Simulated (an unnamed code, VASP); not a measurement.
# K32Be31O48 (V_Be hop (2.0 A)) in two plane-wave programs

Aim: how closely do two programs agree when they are given the same cell, functional and k mesh? The cell is taken from a series of runs on this material, whose earlier steps may have relaxed, scaled, displaced or heated it; both programs get it as it stands.

Main program and level: unnamed code; plane waves, with VASP 6.6.1 beside it; single point at PBEsol.

## Step 1: Set-up

The cell holds 111 atoms: 32 K, 31 Be and 48 O. Cell: a = 12.449 Å, b = 20.078 Å, c = 12.449 Å, α = 129.4°, β = 99.8°, γ = 113.2°. It derives from K2Be2O3 (K2Be2O3 (P2_1/c)). Nearest the centre at fractional (0.500, 0.375, 0.250): Be41 at 0.93 Å, O87 at 1.36 Å, O73 at 1.95 Å, K23 at 2.49 Å, O94 at 2.50 Å, K4 at 2.94 Å, K10 at 3.17 Å, K14 at 3.19 Å. The cell carries charge −2.

## Step 2: unnamed code: single point, PBEsol

The unnamed code runs on its default PAW (the set named soft_2) files.

With cell and atoms fixed, the geometry can't cause a difference; cores, projectors, grids and the points listed under the comparison can.

Contents of input.yaml:

```yaml
crystal:
  lattice:
    - [-7.66075079, 8.01569539, 5.66104293]
    - [4.40363908, -16.03139079, 11.2567394]
    - [7.66075079, 8.01569539, -5.66104293]
  atoms:
    - { symbol: K, position: [0.17615796, 0.08691171, 0.37482623] }
    - { symbol: K, position: [0.15810069, 0.32192794, 0.84607097] }
[... 1 atom line left out ...]
    - { symbol: K, position: [0.6434268, 0.29253871, 0.26748009] }
    - { symbol: K, position: [0.26011248, 0.11461457, 0.10948957] }
[... 2 atom lines left out ...]
    - { symbol: K, position: [0.74381558, 0.35905476, 0.10508471] }
    - { symbol: K, position: [0.21244535, 0.04608073, 0.76804048] }
    - { symbol: K, position: [0.23840793, 0.31818771, 0.27919738] }
[... 2 atom lines left out ...]
    - { symbol: K, position: [0.40416991, 0.27337921, 0.83355926] }
    - { symbol: K, position: [0.3909085, 0.49865875, 0.26477335] }
[... 1 atom line left out ...]
    - { symbol: K, position: [0.87043157, 0.49718079, 0.75177125] }
[... 2 atom lines left out ...]
    - { symbol: Be, position: [0.52290034, 0.2451925, 0.45590611] }
[... 3 atom lines left out ...]
    - { symbol: Be, position: [0.47880375, 0.11643703, 0.79457505] }
[... 3 atom lines left out ...]
    - { symbol: Be, position: [0.98067822, 0.28665373, 0.59219962] }
    - { symbol: Be, position: [0.53408036, 0.09392347, 0.17035403] }
[... 4 atom lines left out ...]
    - { symbol: O, position: [-0.0100098, 0.40815951, 0.28108868] }
    - { symbol: O, position: [0.50528695, 0.16518967, 0.28940717] }
    - { symbol: O, position: [0.48632419, 0.39829071, 0.78445376] }
    - { symbol: O, position: [-0.03574381, -0.04456099, -0.07540121] }
[... 2 atom lines left out ...]
    - { symbol: O, position: [0.4929154, 0.16558739, -0.04798266] }
[... 1 atom line left out ...]
    - { symbol: O, position: [0.30035194, 0.22950944, 0.06374544] }
[... 2 atom lines left out ...]
    - { symbol: O, position: [0.1221585, 0.12756113, 0.61653019] }
[... 1 atom line left out ...]
    - { symbol: O, position: [0.64643529, 0.12494817, 0.13320133] }
[... 9 atom lines left out ...]
    - { symbol: K, position: [0.17363757, 0.57790393, 0.35293582] }
[... 2 atom lines left out ...]
    - { symbol: K, position: [0.67917937, 0.84247659, 0.38291836] }
    - { symbol: K, position: [0.26061922, 0.61739134, 0.12418615] }
[... 1 atom line left out ...]
    - { symbol: K, position: [0.72503815, 0.5674408, 0.54415009] }
[... 1 atom line left out ...]
    - { symbol: K, position: [0.19519387, 0.55576284, 0.77214689] }
[... 1 atom line left out ...]
    - { symbol: K, position: [0.70476407, 0.56008455, 0.26016761] }
[... 4 atom lines left out ...]
    - { symbol: K, position: [0.90550386, 1.02144133, 0.80951876] }
[... 1 atom line left out ...]
    - { symbol: Be, position: [0.03283938, 0.99518927, 0.47096107] }
[... 2 atom lines left out ...]
    - { symbol: Be, position: [-0.01741206, 0.6372104, 0.29008117] }
    - { symbol: Be, position: [-0.02670764, 0.87590345, 0.78590467] }
    - { symbol: Be, position: [0.47512685, 0.64185119, 0.81848578] }
    - { symbol: Be, position: [0.47750524, 0.89480178, 0.30388156] }
[... 1 atom line left out ...]
    - { symbol: Be, position: [0.47482182, 0.79225628, 0.10799156] }
    - { symbol: Be, position: [0.97310887, 0.53626421, 0.08199856] }
    - { symbol: Be, position: [0.98097194, 0.78472229, 0.58889486] }
    - { symbol: Be, position: [0.51335063, 0.59166879, 0.1527097] }
[... 1 atom line left out ...]
    - { symbol: Be, position: [1.01133336, 0.58831804, 0.64945285] }
    - { symbol: Be, position: [1.0170166, 0.8413576, 0.15589551] }
    - { symbol: O, position: [-0.01069331, 0.65510719, 0.78287435] }
[... 5 atom lines left out ...]
    - { symbol: O, position: [0.48592362, 0.51375819, 0.47405181] }
[... 1 atom line left out ...]
    - { symbol: O, position: [0.35094792, 0.51410139, 0.63568518] }
[... 1 atom line left out ...]
    - { symbol: O, position: [0.85166043, 0.50794206, 0.10873502] }
    - { symbol: O, position: [0.85371979, 0.74549453, 0.60359262] }
[... 10 atom lines left out ...]
    - { symbol: O, position: [0.61059666, 0.67571311, 0.81961412] }
    - { symbol: O, position: [0.60970381, 0.91810216, 0.29389136] }
total_charge: -2
basis:
  ecutwfc: 420
  xc_grid: 2
hamiltonian:
  xc: pbesol
kpoints:
  mp_grid: { grid: [1, 1, 1], shift: [0.25, 0.25, 0.25] }
scf:
  occupations: { method: fixed }
  max_iter: 120
output:
  forces: true
  eigenvalues: true
  eigenstates: { localisation: true }
  populations: true
  write_density: true
  write_potential: true
  volumetric_format: npy
  elf: true
checkpoint:
  write: "../qm2_c112k1s.top.probe.run"
  compress: false
  write_wavefunctions: false
  write_every: 100000
```

The run is started by

```sh
dft run input.yaml --threads 4 --pin off --max-ram 14131MiB --backend cpu --events-out ev --progress --plain --runs-dir out
```

Numbers of over 12 decimals in the logs are rounded to 6 here.

Output:

```text
Engine: dft, x86_64-unknown-linux-gnu
Pseudopotentials: kind: paw
Pseudopotential: K, paw, valence charge 9, recommended cutoff 420 eV (normal), K.paw
Pseudopotential: Be, paw, valence charge 2, recommended cutoff 420 eV (normal), Be.paw
Pseudopotential: O, paw, valence charge 6, recommended cutoff 420 eV (normal), O.paw
Functional definition: PBEsol
  exchange = pbesol_x
  correlation = pbesol_c
Crystal: 111 atoms, lattice volume = 1782.118 Å³
Basis set: ecut = 420 eV, 34795 PW (Γ), exchange–correlation on 180×270×180 points (8 copies of the dense FFT grid, shifted against one another)
Bands: 431, of which v1, the nominal top of the filled ones, is band 320 counted from 1 (319 counted from 0)
Symmetry: 1 space group operations
Space group: P1 (ITA 1), of the structure as read, at distance tolerance 1.2e-4 Å
k-points: 1
Non-local potential: K, projectors of the file, l = 0: 3, l = 1: 2, l = 2: 2
Non-local potential: Be, projectors of the file, l = 0: 2, l = 1: 2, l = 2: 1
Non-local potential: O, projectors of the file, l = 0: 2, l = 1: 2, l = 2: 1
PAW form: soft (Blöchl's): semilocal exchange-correlation on the pseudo side does not see the compensation charge
PAW frozen core: K, regenerated for the run's functional, and the local potential with it (the file was generated under x = pbe(κ = 0.804, μ = 0.219515), c = pbe(β = 0.066725))
PAW frozen core: Be, regenerated for the run's functional, and the local potential with it (the file was generated under x = pbe(κ = 0.804, μ = 0.219515), c = pbe(β = 0.066725))
PAW frozen core: O, regenerated for the run's functional, and the local potential with it (the file was generated under x = pbe(κ = 0.804, μ = 0.219515), c = pbe(β = 0.066725))
PAW one-centre angular grid: K, 110 points (default); XC on 64 Gauss nodes
PAW one-centre angular grid: Be, 110 points (default); XC on 64 Gauss nodes
PAW one-centre angular grid: O, 110 points (default); XC on 64 Gauss nodes
Initial density: superposition of atomic densities (neutral atoms scaled as one to the charged cell's electrons: chi_scale 0, normalization atom), corrected by the library's trained network
Initial wavefunctions: pseudopotential atomic-orbital guess
Functional: x = pbesol(κ = 0.804, μ = 0.123457), c = pbesol(β = 0.046)
SCF iter   1: F=—  HF=-78332.627310 eV  |F-HF|=—  |Δ(HF+E_count)|=         —  Δρ=1.49e-2  dr2=3.41e0  ethr=1.77e-3  ⟨swp⟩=5.0  Hψ=1525  notcnv=0  defer=109
preconditioner: auto → Resta (q_TF=auto, 2.300 Å⁻¹)  ε∞=3.1  [insulator: Δε(μ)=3.050 eV  Ē_g=14.534 eV  n_scr=368 (ndim 8)  ℏωp=21.1 eV  f_vac=0.147  ε∞_Penn≈3.1]
SCF iter   2: F=—  HF=-78331.721245 eV  |F-HF|=—  |Δ(HF+E_count)|=   9.06e-1  Δρ=4.22e-3  dr2=2.60e-1  ethr=5.33e-4  ⟨swp⟩=2.0  Hψ=774  notcnv=0  defer=109
SCF iter   3: F=—  HF=-78331.657677 eV  |F-HF|=—  |Δ(HF+E_count)|=   6.36e-2  Δρ=1.34e-3  dr2=5.21e-2  ethr=4.06e-5  ⟨swp⟩=2.0  Hψ=586  notcnv=0  defer=109
SCF iter   4: F=—  HF=-78331.648746 eV  |F-HF|=—  |Δ(HF+E_count)|=   8.93e-3  Δρ=6.73e-4  dr2=9.31e-3  ethr=8.14e-6  ⟨swp⟩=3.0  Hψ=637  notcnv=0  defer=109
SCF iter   5: F=—  HF=-78331.648420 eV  |F-HF|=—  |Δ(HF+E_count)|=   3.26e-4  Δρ=3.32e-4  dr2=2.09e-3  ethr=1.45e-6  ⟨swp⟩=2.0  Hψ=615  notcnv=0  defer=109
SCF iter   6: F=—  HF=-78331.648557 eV  |F-HF|=—  |Δ(HF+E_count)|=   1.37e-4  Δρ=8.04e-5  dr2=1.40e-4  ethr=3.26e-7  ⟨swp⟩=2.0  Hψ=742  notcnv=0  defer=109
SCF iter   7: F=—  HF=-78331.648699 eV  |F-HF|=—  |Δ(HF+E_count)|=   1.43e-4  Δρ=8.37e-5  dr2=1.13e-4  ethr=2.20e-8  ⟨swp⟩=2.0  Hψ=613  notcnv=0  defer=106
SCF iter   8: F=—  HF=-78331.648686 eV  |F-HF|=—  |Δ(HF+E_count)|=   1.33e-5  Δρ=1.05e-5  dr2=2.48e-6  ethr=1.76e-8  ⟨swp⟩=2.0  Hψ=569  notcnv=0  defer=106
SCF iter   9: F=—  HF=-78331.650335 eV  |F-HF|=—  |Δ(HF+E_count)|=   1.65e-3  Δρ=9.86e-6  dr2=1.50e-6  ethr=3.88e-10  ⟨swp⟩=2.0  Hψ=613  notcnv=0  defer=106
SCF iter  10: F=—  HF=-78331.650335 eV  |F-HF|=—  |Δ(HF+E_count)|=   8.72e-8  Δρ=4.31e-6  dr2=3.24e-7  ethr=2.34e-10  ⟨swp⟩=2.0  Hψ=603  notcnv=0  defer=106
SCF iter  11: F=-78331.650335 eV  HF=-78331.650335 eV  |F-HF|=2.03e-8  |Δ(HF+E_count)|=   2.14e-7  Δρ=1.81e-6  dr2=6.10e-8  ethr=1.56e-11  ⟨swp⟩=21.0  Hψ=3790  notcnv=0
SCF 1 converged in 11 iterations: F = -78331.650335 eV  dr2 = 6.10e-8
  greatest PAW one-centre occupation: 0.987 electrons in one spin orbital (limit 2), on the K atom at site 8 (counted from 0), in its partial waves of l = 0
SCF converged after 11 iterations
Free energy (F): -78331.650335 eV
Harris-Foulkes:  -78331.650335 eV  (|F-HF|=2.03e-8)
Internal energy: -78331.650335 eV  (E = F + TS)
E sigma→0 (E₀):  -78331.650335 eV
Fermi energy:    3.680429 eV
--- Per-component energies (eV) ---
  E_band       = -4262.776928
  E_kinetic    = 17279.823666
  E_local      = -40286.981715  (includes V_loc(G=0)·N_el)
  E_nonlocal   = 2922.961077
[...]
atom  75  Be     0.00020406     0.00194804    -0.00235268
  atom  76  Be     0.00124171     0.00372779     0.00230524
  atom  77  Be    -0.00040003    -0.00073673    -0.00223512
  atom  78  Be    -0.00163179    -0.00426871     0.00205523
  atom  79  Be    -0.00288290    -0.00213855     0.00150948
  atom  80  Be    -0.00301115    -0.00140448    -0.00019289
  atom  81  Be     0.00179268    -0.00646506     0.00215122
  atom  82  Be     0.00058277     0.00200751     0.00094004
  atom  83  Be    -0.00169038     0.00105204    -0.00285926
  atom  84  Be    -0.00041558     0.00202865     0.00073138
  atom  85  Be    -0.00032965    -0.00001218    -0.00135671
  atom  86  Be     0.00020803     0.00062417     0.00100363
  atom  87  Be     0.00014226    -0.00103322     0.00111248
  atom  88  O      0.00035573    -0.00292943    -0.00121836
  atom  89  O     -0.00021939     0.00163632    -0.00057464
  atom  90  O      0.00068461    -0.00284648    -0.00534290
  atom  91  O      0.00012513    -0.00061135     0.00626067
  atom  92  O     -0.00005334    -0.00208695    -0.00039642
  atom  93  O      0.00017098    -0.00510405     0.00205806
  atom  94  O      0.00188785     0.00184761    -0.00106063
  atom  95  O      0.00046855     0.01157614    -0.00308635
  atom  96  O      0.00215593    -0.00146908    -0.00066523
  atom  97  O      0.00052360    -0.00078793    -0.00027813
  atom  98  O      0.00012320    -0.00091915    -0.00186347
[...]
atom 104  O      0.00184439     0.00152702     0.00057369
  atom 105  O     -0.00220388    -0.00010758     0.00006435
  atom 106  O      0.00005055    -0.00045752    -0.00085949
  atom 107  O      0.00015490    -0.00115064    -0.00053392
  atom 108  O     -0.00228907    -0.00070266    -0.00184683
  atom 109  O     -0.00003462     0.00062938     0.00112569
  atom 110  O      0.00239307    -0.00047455     0.00140603
  atom 111  O      0.00073698    -0.00165221     0.00096502
  max |Σ_I F_I| component: 2.96e-4 eV/Å
--- Band table (eV) ---
  k-point 0: bands = [... 316 lower, 3.3087, 3.4557, 3.6229, 3.6804, 6.5533, 7.0471, 7.2248, 7.2985, ... 107 higher]
--- Löwdin populations: 111 sites ---
  site symbol       q [e]
     0      K      8.2029
     1      K      8.2030
     2      K      8.2021
     3      K      8.1968
     4      K      8.1933
     5      K      8.1951
     6      K      8.1944
     7      K      8.2049
     8      K      8.2202
     9      K      8.2083
    10      K      8.2034
    11      K      8.1991
    12      K      8.2059
    13      K      8.1958
    14      K      8.1936
    15      K      8.1924
    16     Be      0.4331
    17     Be      0.4322
    18     Be      0.4322
    19     Be      0.4339
    20     Be      0.4332
    21     Be      0.4326
    22     Be      0.4510
    23     Be      0.4262
[...]
103      O      7.3372
   104      O      7.3348
   105      O      7.3379
   106      O      7.3392
   107      O      7.3366
   108      O      7.3407
   109      O      7.3414
   110      O      7.3377
  spilling = 0.018344 (of n_electrons = 640.000000)
```

It took 35 s on 4 threads of Intel Xeon 6975P-C (Granite Rapids), shared host; peak memory 4.3 GiB.

(Continued in part 2 of 2.)

[Lines on the potential files, build, host, timing and source positions are cut from VASP's logs without a mark.]

[Logs are printed without paths, hosts, clocks, repeated set-up lines and the standing remarks that a program may print on its own settings, such as how far it seeks lower states.]

[Hosts, paths, dates, database ids (printed as entryN), source tags and the programs' standing remarks are cut or masked in the printed files.]
